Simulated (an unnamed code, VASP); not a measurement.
# YNiI in two plane-wave programs

One calculation is typed for both programs; each brings its own data sets and cutoff. How far apart do they land? The cell is invented: other elements were put on sites of a known structure type. It may not be a known or stable phase. The cell is taken from a series of VASP runs on this material, whose earlier steps may have relaxed, scaled or displaced it; both programs get it as it stands. Other levels of theory on this material are compared in a session of their own.

Calculated with the unnamed code; plane waves, with VASP 6.6.1 beside it; band structure at PBEsol.

## Step 1: Starting point

The structure is hexagonal, space group P-6m2 (No. 187). The conventional cell has a = 4.273 Å, b = 4.273 Å, c = 3.846 Å, α = 90.00°, β = 90.00°, γ = 120.00°. Y has 6 I at 3.13 Å and 6 Ni at 3.13 Å nearest. Nearest to Ni lie 3 I at 2.47 Å. Nearest to I lie 3 Ni at 2.47 Å and 6 Y at 3.13 Å. Farther neighbours and most contacts between anions are not listed.

## Step 2: unnamed code: band structure, PBEsol

The unnamed code runs on its default PAW (the set named soft_2) files.

With cell and atoms fixed, the geometry can't cause a difference; cores, projectors, grids and the points listed under the comparison can.

The input, input.yaml:

```yaml
crystal:
  lattice:
    - [4.2726828823, 0.0, 0.0]
    - [-2.1363414412, 3.7002519203, 0.0]
    - [0.0, 0.0, 3.845508757]
  atoms:
    - { symbol: "Y", position: [0.0, 0.0, 0.0] }
    - { symbol: Ni, position: [0.33333333, 0.66666667, 0.5], spin: 1.0 }
    - { symbol: I, position: [0.66666667, 0.33333333, 0.5] }
hamiltonian:
  xc: pbesol
  pseudopotentials: { kind: paw }
magnetization:
  spin_polarized: true
kpoints:
  mp_grid: { grid: [6, 6, 6] }
  band_path:
    path:
      - [0.0, 0.0, 0.0]
      - [0.13333, 0.0, 0.0]
      - [0.3, 0.0, 0.0]
      - [0.46667, 0.0, 0.0]
      - [0.46667, 0.06667, 0.0]
      - [0.41111, 0.17778, 0.0]
      - [0.35556, 0.28889, 0.0]
      - [0.28889, 0.28889, 0.0]
      - [0.17778, 0.17778, 0.0]
      - [0.06667, 0.06667, 0.0]
      - [0.0, 0.0, 0.03333]
      - [0.0, 0.0, 0.2]
      - [0.0, 0.0, 0.36667]
      - [0.0, 0.0, 0.5]
      - [0.16667, 0.0, 0.5]
      - [0.3, 0.0, 0.5]
      - [0.46667, 0.0, 0.5]
      - [0.46667, 0.06667, 0.5]
      - [0.41111, 0.17778, 0.5]
      - [0.35556, 0.28889, 0.5]
      - [0.28889, 0.28889, 0.5]
      - [0.17778, 0.17778, 0.5]
      - [0.06667, 0.06667, 0.5]
      - [0.5, 0.0, 0.46667]
      - [0.5, 0.0, 0.3]
      - [0.5, 0.0, 0.13333]
      - [0.33333, 0.33333, 0.0]
      - [0.33333, 0.33333, 0.16667]
      - [0.33333, 0.33333, 0.33333]
      - [0.33333, 0.33333, 0.5]
    npoints: 1
scf:
  occupations: { method: gaussian, width: 0.05 }
  n_extra_bands: 7
output:
  forces: true
  stress: true
  eigenvalues: true
```

Command:

```
> dft run input.yaml --threads 2 --pin off --max-ram 4608MiB --backend cpu --events-out ev --progress --plain --runs-dir out
```

Numbers of over 12 decimals in the logs are rounded to 6 here.

What it wrote:

```text
scf.n_extra_bands = 7 over 23 filled bands (N_el = 46.0): the run solves 30 bands
Engine: dft, aarch64-unknown-linux-gnu
Pseudopotentials: kind: paw
Pseudopotential: Y, paw, valence charge 11, recommended cutoff 420 eV (normal), Y.paw
Pseudopotential: Ni, paw, valence charge 18, recommended cutoff 420 eV (normal), Ni.paw
Pseudopotential: I, paw, valence charge 17, recommended cutoff 420 eV (normal), I.paw
Functional definition: PBEsol
  exchange = pbesol_x
  correlation = pbesol_c
Crystal: 3 atoms, lattice volume = 60.798 Å³
Basis set: ecut = 420 eV, 1195 PW (Γ), exchange–correlation on 60×60×54 points (8 copies of the dense FFT grid, shifted against one another)
Bands: 30, of which v1, the nominal top of the filled ones, is band 23 counted from 1 (22 counted from 0)
Symmetry: 12 space group operations
Space group: P-6m2 (ITA 187), of the structure as read, at distance tolerance 3.9e-5 Å
Magnetic group: BNS 187.209 (UNI 1439), of the structure as read, at distance tolerance 3.9e-5 Å
k-points: 28 of 216 (time reversal used)
Non-local potential: Y, projectors of the file, l = 0: 3, l = 1: 2, l = 2: 2, l = 3: 1
Non-local potential: Ni, projectors of the file, l = 0: 3, l = 1: 2, l = 2: 3, l = 3: 1
Non-local potential: I, projectors of the file, l = 0: 2, l = 1: 2, l = 2: 2, l = 3: 2
PAW form: soft (Blöchl's): semilocal exchange-correlation on the pseudo side does not see the compensation charge
PAW frozen core: Y, regenerated for the run's functional, and the local potential with it (the file was generated under x = pbe(κ = 0.804, μ = 0.219515), c = pbe(β = 0.066725))
PAW frozen core: Ni, regenerated for the run's functional, and the local potential with it (the file was generated under x = pbe(κ = 0.804, μ = 0.219515), c = pbe(β = 0.066725))
PAW frozen core: I, regenerated for the run's functional, and the local potential with it (the file was generated under x = pbe(κ = 0.804, μ = 0.219515), c = pbe(β = 0.066725))
PAW one-centre angular grid: Y, 590 points (default); XC on 64 Gauss nodes
PAW one-centre angular grid: Ni, 590 points (default); XC on 64 Gauss nodes
PAW one-centre angular grid: I, 590 points (default); XC on 64 Gauss nodes
Initial density: superposition of atomic densities (chi_scale 0.1, normalization cell, long waves kept (reshape's long-wave potential 0.00 eV rms))
Starting moments: Σ|m| = 1 μB on 1 of 3 sites
Initial wavefunctions: pseudopotential atomic-orbital guess
Functional: x = pbesol(κ = 0.804, μ = 0.123457), c = pbesol(β = 0.046)
SCF iter   1: F=—  HF=-17034.484388 eV  |F-HF|=—  |Δ(HF+E_count)|=         —  Δρ=1.08e-1 (↑4.19e-2 ↓1.08e-1)  dr2=1.49e1  dr2_m=1.68e0  M=0.013 μB ∫|m|=0.149 μB  β_m=0.30  ethr=3.10e-3  ⟨swp⟩=6.2  Hψ=6923  notcnv=0
Mixer restart at iter 1: flushing history
preconditioner: auto → Resta (q_TF=auto, 2.604 Å⁻¹)  ε∞=10.2  [insulator: Δε(μ)=0.106 eV  Ē_g=7.004 eV  σ=0.050 eV  W_gap=0.73  n_scr=20 (ndim 8)  ℏωp=21.3 eV  f_vac=0.000  D(μ)=0.24/eV (n_scr^D=0)  ε∞_Penn≈10.2]
spin=Collinear: Resta preconditioning applied to the charge; magnetization (m = ρ↑ − ρ↓) channel mixes plain (no charge-response kernel on spin).
SCF iter   2: F=—  HF=-17034.225724 eV  |F-HF|=—  |Δ(HF+E_count)|=   2.59e-1  Δρ=5.37e-2 (↑4.41e-2 ↓5.37e-2)  dr2=5.53e0  dr2_m=8.63e-1  M=0.009 μB ∫|m|=0.129 μB  β_m=0.48  ethr=3.10e-3  ⟨swp⟩=3.5  Hψ=3918  notcnv=0  defer=94
SCF iter   3: F=—  HF=-17033.583402 eV  |F-HF|=—  |Δ(HF+E_count)|=   6.42e-1  Δρ=6.20e-2 (↑3.27e-2 ↓6.20e-2)  dr2=4.94e0  dr2_m=1.25e-1  M=0.007 μB ∫|m|=0.050 μB  β_m=0.40  ethr=3.10e-3  ⟨swp⟩=3.6  Hψ=3691  notcnv=0  defer=90
SCF iter   4: F=—  HF=-17033.470177 eV  |F-HF|=—  |Δ(HF+E_count)|=   1.13e-1  Δρ=6.67e-3 (↑6.39e-3 ↓6.67e-3)  dr2=1.81e-1  dr2_m=5.24e-3  M=-0.001 μB ∫|m|=0.023 μB  β_m=0.64  ethr=3.10e-3  ⟨swp⟩=3.1  Hψ=3481  notcnv=0  defer=94
SCF iter   5: F=—  HF=-17033.402253 eV  |F-HF|=—  |Δ(HF+E_count)|=   6.79e-2  Δρ=2.58e-3 (↑1.77e-3 ↓2.58e-3)  dr2=1.11e-2  dr2_m=2.75e-4  M=-0.001 μB ∫|m|=0.002 μB  β_m=0.82  ethr=3.94e-4  ⟨swp⟩=2.4  Hψ=3364  notcnv=0  defer=94
SCF iter   6: F=—  HF=-17033.411197 eV  |F-HF|=—  |Δ(HF+E_count)|=   8.94e-3  Δρ=3.74e-3 (↑3.74e-3 ↓3.41e-3)  dr2=2.22e-2  dr2_m=1.53e-5  M=-0.000 μB ∫|m|=0.001 μB  β_m=0.82  ethr=2.41e-5  ⟨swp⟩=2.4  Hψ=2598  notcnv=0  defer=94
SCF iter   7: F=—  HF=-17033.410324 eV  |F-HF|=—  |Δ(HF+E_count)|=   8.73e-4  Δρ=5.48e-4 (↑5.48e-4 ↓4.31e-4)  dr2=6.51e-4  dr2_m=2.41e-6  M=0.000 μB ∫|m|=0.001 μB  β_m=0.81  ethr=2.41e-5  ⟨swp⟩=2.0  Hψ=2297  notcnv=0  defer=94
SCF iter   8: F=—  HF=-17033.410245 eV  |F-HF|=—  |Δ(HF+E_count)|=   7.92e-5  Δρ=2.84e-4 (↑2.84e-4 ↓2.67e-4)  dr2=1.29e-4  dr2_m=6.43e-8  M=-0.000 μB ∫|m|=0.000 μB  β_m=0.90  ethr=1.41e-6  ⟨swp⟩=2.0  Hψ=2026  notcnv=0  defer=94
SCF iter   9: F=—  HF=-17033.410230 eV  |F-HF|=—  |Δ(HF+E_count)|=   1.44e-5  Δρ=6.28e-5 (↑5.54e-5 ↓6.28e-5)  dr2=9.13e-6  dr2_m=1.36e-8  M=-0.000 μB ∫|m|=0.000 μB  β_m=0.87  ethr=2.80e-7  ⟨swp⟩=2.0  Hψ=2016  notcnv=0  defer=94
SCF iter  10: F=—  HF=-17033.410230 eV  |F-HF|=—  |Δ(HF+E_count)|=   1.96e-7  Δρ=3.83e-5 (↑3.39e-5 ↓3.83e-5)  dr2=2.88e-6  dr2_m=3.38e-9  M=-0.000 μB ∫|m|=0.000 μB  β_m=0.93  ethr=1.98e-8  ⟨swp⟩=1.3  Hψ=1699  notcnv=0  defer=94
SCF iter  11: F=—  HF=-17033.410230 eV  |F-HF|=—  |Δ(HF+E_count)|=   1.51e-7  Δρ=4.73e-6 (↑4.73e-6 ↓4.45e-6)  dr2=3.92e-8  dr2_m=2.05e-11  M=-0.000 μB ∫|m|=0.000 μB  β_m=0.97  ethr=6.26e-9  ⟨swp⟩=2.0  Hψ=2006  notcnv=0  defer=94
SCF iter  12: F=-17033.410230 eV  HF=-17033.410230 eV  |F-HF|=1.85e-8  |Δ(HF+E_count)|=   4.43e-9  Δρ=3.18e-6 (↑3.18e-6 ↓3.11e-6)  dr2=1.99e-8  dr2_m=1.20e-12  M=-0.000 μB ∫|m|=0.000 μB  ethr=8.53e-11  ⟨swp⟩=9.9  Hψ=7981  notcnv=0
SCF 1 converged in 12 iterations: F = -17033.410230 eV  dr2 = 1.99e-8
  greatest PAW one-centre occupation: 1.002 electrons in one spin orbital (limit 2), on the Ni atom at site 1 (counted from 0), in its partial waves of l = 1
WARN: the starting moments were not kept: the SCF closed with an absolute magnetisation of 6.8e-7 μB, where they sum to 1 μB in size (1 site). That is at most 0.1 of that sum. Measured as dr2_m measures the in/out step, that magnetisation stands 1.1e-13 eV from none, at or under the dr2_threshold of 1.0e-7 eV: it is no larger than a step whose dr2_m would equal this threshold. The system may hold no moment; this SCF  [...]
NSCF: frozen V_eff on 30 k-points
SCF converged after 12 iterations
Magnetization: -0.0000 μB (23.0000 up, 23.0000 down)
Absolute magnetization: 0.0000 μB (∫|ρ↑−ρ↓|, with the PAW one-centre terms)
Spin contamination: 0.0000 ħ² per cell (⟨S²⟩ above its minimum at these occupations)
Per-site moments (μB) at R_I (Å): [(-1.3213817053353176e-7, 1.290160), (-1.1076983328321912e-7, 1.017569), (3.0182434415616787e-9, 1.017569)]
Free energy (F): -17033.410230 eV
Harris-Foulkes:  -17033.410230 eV  (|F-HF|=1.85e-8)
Internal energy: -17033.409576 eV  (E = F + TS)
E sigma→0 (E₀):  -17033.409903 eV
Entropy (-TS):   -0.000654 eV (-0.218 meV/atom)
Fermi energy:    15.328427 eV
--- Per-component energies (eV) ---
  E_band       = -690.732152
  E_kinetic    = 786.894241
  E_local      = -6624.505041  (includes V_loc(G=0)·N_el)
  E_nonlocal   = 607.715885
  E_hartree    = 2994.615124
  E_xc         = -385.835597
  E_vxc        = -439.452106  (∫ρ·V_xc dr)
  E_paw        = -9113.668759  (= ΣΔE_a)
  E_vpaw       = -1010.604277  (= ΣTr[D̂ρ^β])
  E_aug_tail   = 0.000502  (compensation charges beyond the density's cutoff)
  E_ewald      = -5299.384134
  E_core_change = 0.758204  (= ΣΔE_core)
  E_smearing   = -0.000654  (= −TS)
  E_closure    = 0.000000  (closes the sum)
  Σ components = -17033.410230   (vs F -17033.410230, Δ=0.00e0)
--- Forces (eV/Å), atoms counted from 1 ---
  atom   1  Y     -0.00000000    -0.00000000     0.00000000
  atom   2  Ni    -0.00000000     0.00000000     0.00000000
  atom   3  I     -0.00000000    -0.00000000     0.00000000
  max |Σ_I F_I| component: 1.30e-16 eV/Å
--- Stress (GPa, compression-positive) ---
        0.168674       0.000000       0.000000
        0.000000       0.168674       0.000000
        0.000000       0.000000       0.159133
  P = ⅓ Tr σ = 0.1655 GPa (1.655 kbar)
--- Band table (eV; the first three rows and the last of 56) ---
  k-point 0 ↑: bands = [... 19 lower, 13.0129, 13.2894, 13.6226, 13.6226, 15.2798, 17.2016, 17.2016, 17.2484, ... 3 higher]
  k-point 1 ↑: bands = [... 19 lower, 12.9108, 13.7029, 13.7082, 13.7082, 15.7403, 15.9796, 15.9796, 18.1834, ... 3 higher]
  k-point 2 ↑: bands = [... 19 lower, 13.3470, 13.9856, 13.9856, 14.7659, 15.3894, 15.3894, 16.6732, 16.9345, ... 3 higher]
  k-point 27 ↓: bands = [... 19 lower, 12.7397, 13.3740, 13.5979, 14.0007, 16.9948, 17.2119, 18.3655, 18.5588, ... 3 higher]
```

Elapsed: 21 s, on 2 threads of Arm Neoverse N1, shared host; peak memory 0.43 GiB.

In the SCF lines HF is the Harris–Foulkes energy and dr2 the Hartree energy of the density residual, in eV; the loop may stop once dr2 is under the threshold and the program's other checks hold. Hψ counts applications of the Hamiltonian.

[end of part 1 of 2]

[Lines on the potential files, build, host, timing and source positions are cut from VASP's logs without a mark.]

[Logs are printed without paths, hosts, clocks, repeated set-up lines and the standing remarks that a program may print on its own settings, such as how far it seeks lower states.]

[Hosts, paths, dates, database ids (printed as entryN), source tags and the programs' standing remarks are cut or masked in the printed files.]
